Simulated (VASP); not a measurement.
# TiPd (Pm-3m) in VASP: notebook, part 2 of 2

VASP 6.6.1.

### Step 3. Single point, PBEsol

This run uses another cell than the first one, of 15.44 Å³/atom, 1.021 times its volume.

Contents of INCAR:

```
SYSTEM = TiPd
PREC = Accurate
ENCUT = 520
EDIFF = 1E-6
ISMEAR = -1
SIGMA = 0.1
LREAL = .FALSE.
LASPH = .TRUE.
NELM = 80
ALGO = Normal
ISIF = 2
LWAVE = .FALSE.
LCHARG = .FALSE.
GGA = PS
NBANDS = 18
```

Contents of KPOINTS:

```
Automatic mesh
0
G
  9 9 9
  0 0 0
```

Contents of POSCAR:

```
TiPd
1.0
    3.1370217585      0.0000000000      0.0000000000
    0.0000000000      3.1370217585      0.0000000000
    0.0000000000      0.0000000000      3.1370217585
Ti Pd
1 1
Direct
    0.5000000000      0.5000000000      0.5000000000
    0.0000000000      0.0000000000      0.0000000000
```

Potentials or basis: VASP PAW PBE potentials, release 64 (Ti_sv, Pd).

On the command line:

```console
cat potpaw_PBE.64/Ti_sv/POTCAR potpaw_PBE.64/Pd/POTCAR > POTCAR
mpirun -np 1 vasp_std > vasp.out
```

OUTCAR:

```text
SYSTEM = TiPd
   PREC = Accurate
   ENCUT = 520
   EDIFF = 1E-6
   ISMEAR = -1
   LREAL = .FALSE.
   LASPH = .TRUE.
   NELM = 80
   ISIF = 2
   GGA = PS

 ion  position               nearest neighbor table
   1  0.500  0.500  0.500-   2 2.72   2 2.72   2 2.72   2 2.72   2 2.72   2 2.72   2 2.72   2 2.72

   2  0.000  0.000  0.000-   1 2.72   1 2.72   1 2.72   1 2.72   1 2.72   1 2.72   1 2.72   1 2.72

  LATTYP: Found a simple cubic cell.
 ALAT       =     3.1370217585

  Lattice vectors:

 A1 = (   3.1370217585,   0.0000000000,   0.0000000000)
 A2 = (   0.0000000000,   3.1370217585,   0.0000000000)
 A3 = (   0.0000000000,   0.0000000000,   3.1370217585)

Analysis of symmetry for initial positions (statically):
=====================================================================
 Subroutine PRICEL returns:
 Original cell was already a primitive cell.

 Routine SETGRP: Setting up the symmetry group for a
 simple cubic supercell.

 Subroutine GETGRP returns: Found 48 space group operations
[... 9 lines left out ...]

 Routine SETGRP: Setting up the symmetry group for a
[... 145 lines left out ...]

 Free energy of the ion-electron system (eV)
  ---------------------------------------------------
  ext. energy  EPLUGINS =         0.00000000
  ---------------------------------------------------
  free energy    TOTEN  =       -15.30743366 eV

  energy without entropy =      -15.20404438  energy(sigma->0) =      -15.25573902

 E-fermi :  10.0861     XC(G=0): -12.6713

 val. band max:       10.0837896369   @ k =   0.3333   0.3333   0.0000
 cond. band min:      10.1130106722   @ k =   0.3333   0.3333   0.1111
 fundamental gap:      0.0292210353
 Fermi energy:        10.0860551529

 k-point     1 :       0.0000    0.0000    0.0000
  band No.  band energies     occupation
      1     -47.1627      2.00000
      2     -23.4102      2.00000
      3     -23.4102      2.00000
      4     -23.4102      2.00000
      5       2.5243      2.00000
      6       4.6916      2.00000
[... 481 lines left out ...]
      5       4.9038      2.00000
      6       5.1900      2.00000
[... 10 lines left out ...]
     17      18.3853      0.00000
     18      19.9727      0.00000

 [... further k-points ...]
[... 5 lines left out ...]
  --------------------------------------------------------------------------------------
  -------------------------------------------------------------------------------------
  Total       -0.1310304     -0.1310304     -0.1310304      0.0000000      0.0000000      0.0000000
  in kB       -6.8003297     -6.8003297     -6.8003297      0.0000000      0.0000000      0.0000000
  external PRESSURE =      -6.8003297 kB  Pullay stress =       0.0000000 kB

 VOLUME and BASIS-vectors are now :
 -----------------------------------------------------------------------------
  energy-cutoff  :      520.00
  volume of cell :       30.87
      direct lattice vectors                 reciprocal lattice vectors
     3.137021758  0.000000000  0.000000000     0.318773690  0.000000000  0.000000000
     0.000000000  3.137021758  0.000000000     0.000000000  0.318773690  0.000000000
     0.000000000  0.000000000  3.137021758     0.000000000  0.000000000  0.318773690

 POSITION                                       TOTAL-FORCE (eV/Angst)
 -----------------------------------------------------------------------------------
      1.56851      1.56851      1.56851         0.000000      0.000000      0.000000
      0.00000      0.00000      0.00000         0.000000      0.000000      0.000000
 -----------------------------------------------------------------------------------
    total drift:                                0.000000      0.000000     -0.000000

  FREE ENERGIE OF THE ION-ELECTRON SYSTEM (eV)
  ---------------------------------------------------
  free  energy   TOTEN  =       -15.3074336647 eV

  energy  without entropy=      -15.2040443790  energy(sigma->0) =      -15.25573902
```

OSZICAR:

```text
N       E                     dE             d eps       ncg     rms          rms(c)
DAV:   1     0.194527847632E+03    0.19453E+03   -0.11294E+04  1260   0.139E+03
DAV:   2    -0.307329380064E+01   -0.19760E+03   -0.19199E+03  1304   0.370E+02
DAV:   3    -0.169770804720E+02   -0.13904E+02   -0.13717E+02  1896   0.895E+01
DAV:   4    -0.175504395432E+02   -0.57336E+00   -0.56779E+00  1524   0.145E+01
DAV:   5    -0.175683302451E+02   -0.17891E-01   -0.17886E-01  1450   0.242E+00    0.117E+01
DAV:   6    -0.157980588775E+02    0.17703E+01   -0.10772E+01  1336   0.314E+01    0.695E+00
DAV:   7    -0.155127829307E+02    0.28528E+00   -0.58143E+00  1324   0.203E+01    0.345E+00
DAV:   8    -0.153070582590E+02    0.20572E+00   -0.69364E-01  1454   0.793E+00    0.104E+00
DAV:   9    -0.153111087774E+02   -0.40505E-02   -0.63652E-02  1374   0.240E+00    0.601E-01
DAV:  10    -0.153074866571E+02    0.36221E-02   -0.18628E-02  1426   0.118E+00    0.128E-01
DAV:  11    -0.153075092739E+02   -0.22617E-04   -0.86930E-04  1410   0.255E-01    0.659E-02
DAV:  12    -0.153074400712E+02    0.69203E-04   -0.27150E-04  1350   0.164E-01    0.175E-02
DAV:  13    -0.153074335952E+02    0.64760E-05   -0.12661E-05  1390   0.264E-02    0.767E-03
DAV:  14    -0.153074336647E+02   -0.69466E-07   -0.16278E-06  1084   0.123E-02
   1 F= -.15307434E+02 E0= -.15255739E+02  d E =-.103389E+00
```

stdout:

```text
POSCAR found type information on POSCAR TiPd
 POSCAR found :  2 types and       2 ions
 scaLAPACK will be used
 -----------------------------------------------------------------------------
|                                                                             |
|                                                                             |
|     You enforced a specific xc type in the INCAR file but a different       |
|     I HOPE YOU KNOW WHAT YOU ARE DOING!                                     |
|                                                                             |
 -----------------------------------------------------------------------------

 LDA part: xc-table for (Slater+PW92), standard interpolation
 POSCAR, INCAR and KPOINTS ok, starting setup
 FFT: planning ... GRIDC
 FFT: planning ... GRID_SOFT
 FFT: planning ... GRID
 WAVECAR not read
 entering main loop
```

Wall time 8.5 s (1 thread of Intel Xeon 6975P-C, shared host); peak memory 0.15 GiB.

What came out:

```yaml
Free_energy: -15.3074 eV
Pressure: -0.7 GPa
Band_gap_on_the_k_mesh: zero (band 11 reaches 10.55 eV, above the bottom of band 12 at 8.78 eV)
```

Caveat: the PAW data sets were made with another functional, which shifts forces and pressure a little.

### Step 4. Single point, PBEsol

This run uses another cell than the first one, of 15.76 Å³/atom, 1.043 times its volume.

Contents of INCAR:

```
PREC = Accurate ; ENCUT = 520
EDIFF = 1E-6 ; ISMEAR = -1
SIGMA = 0.1 ; LREAL = F
LASPH = T ; NELM = 100
ALGO = Normal ; ISIF = 2
LWAVE = F ; LCHARG = F
GGA = PS ; NBANDS = 18
```

Contents of KPOINTS:

```
Automatic mesh
0
Gamma
  9 9 9
```

Contents of POSCAR:

```
TiPd
1.0
    3.1586570750      0.0000000000      0.0000000000
    0.0000000000      3.1586570750      0.0000000000
    0.0000000000      0.0000000000      3.1586570750
Ti Pd
1 1
Direct
    0.5000000000      0.5000000000      0.5000000000
    0.0000000000      0.0000000000      0.0000000000
```

On the command line:

```console
cat potpaw_PBE.64/Ti_sv/POTCAR potpaw_PBE.64/Pd/POTCAR > POTCAR
mpirun -np 1 vasp_std > vasp.out
```

Run time: 8.9 s. Hardware: 1 thread of Intel Xeon 6975P-C, shared host; peak memory 0.15 GiB.

Results (log left out):

| Item | Value |
| --- | --- |
| Free energy | -15.2983 eV |
| Pressure | -4.0 GPa |
| Band gap on the k mesh | zero (band 11 reaches 10.24 eV, above the bottom of band 12 at 8.51 eV) |

Levels at points of the mesh, in eV from the Fermi level:
| k point | band 9 | band 10 | band 11 | band 12 | band 13 | band 14 |
| --- | --- | --- | --- | --- | --- | --- |
| (0.00, 0.00, 0.00) | -3.09 | -3.09 | 0.45 | 0.45 | 2.17 | 2.17 |

Caveat: the PAW data sets were made with another functional, which shifts forces and pressure a little.

### Step 5. The runs side by side

| cell | gap on the mesh (eV) | pressure (GPa) |
| --- | --- | --- |
| a = 3.115 Å, 2 atoms | none | 3.0 |
| a = 3.137 Å, 2 atoms | none | -0.7 |
| a = 3.159 Å, 2 atoms | none | -4.0 |

Alike in all rows: task single point; level PBEsol; potentials or basis VASP PAW PBE potentials, release 64 (Ti_sv, Pd); no spin polarisation; k mesh 9 × 9 × 9; cutoff (eV) 520; smearing fermi-dirac 0.1 eV.

Caveats: the PAW data sets were made with another functional, which shifts forces and pressure a little.

Absolute energies hang on the potentials; compare differences alone.
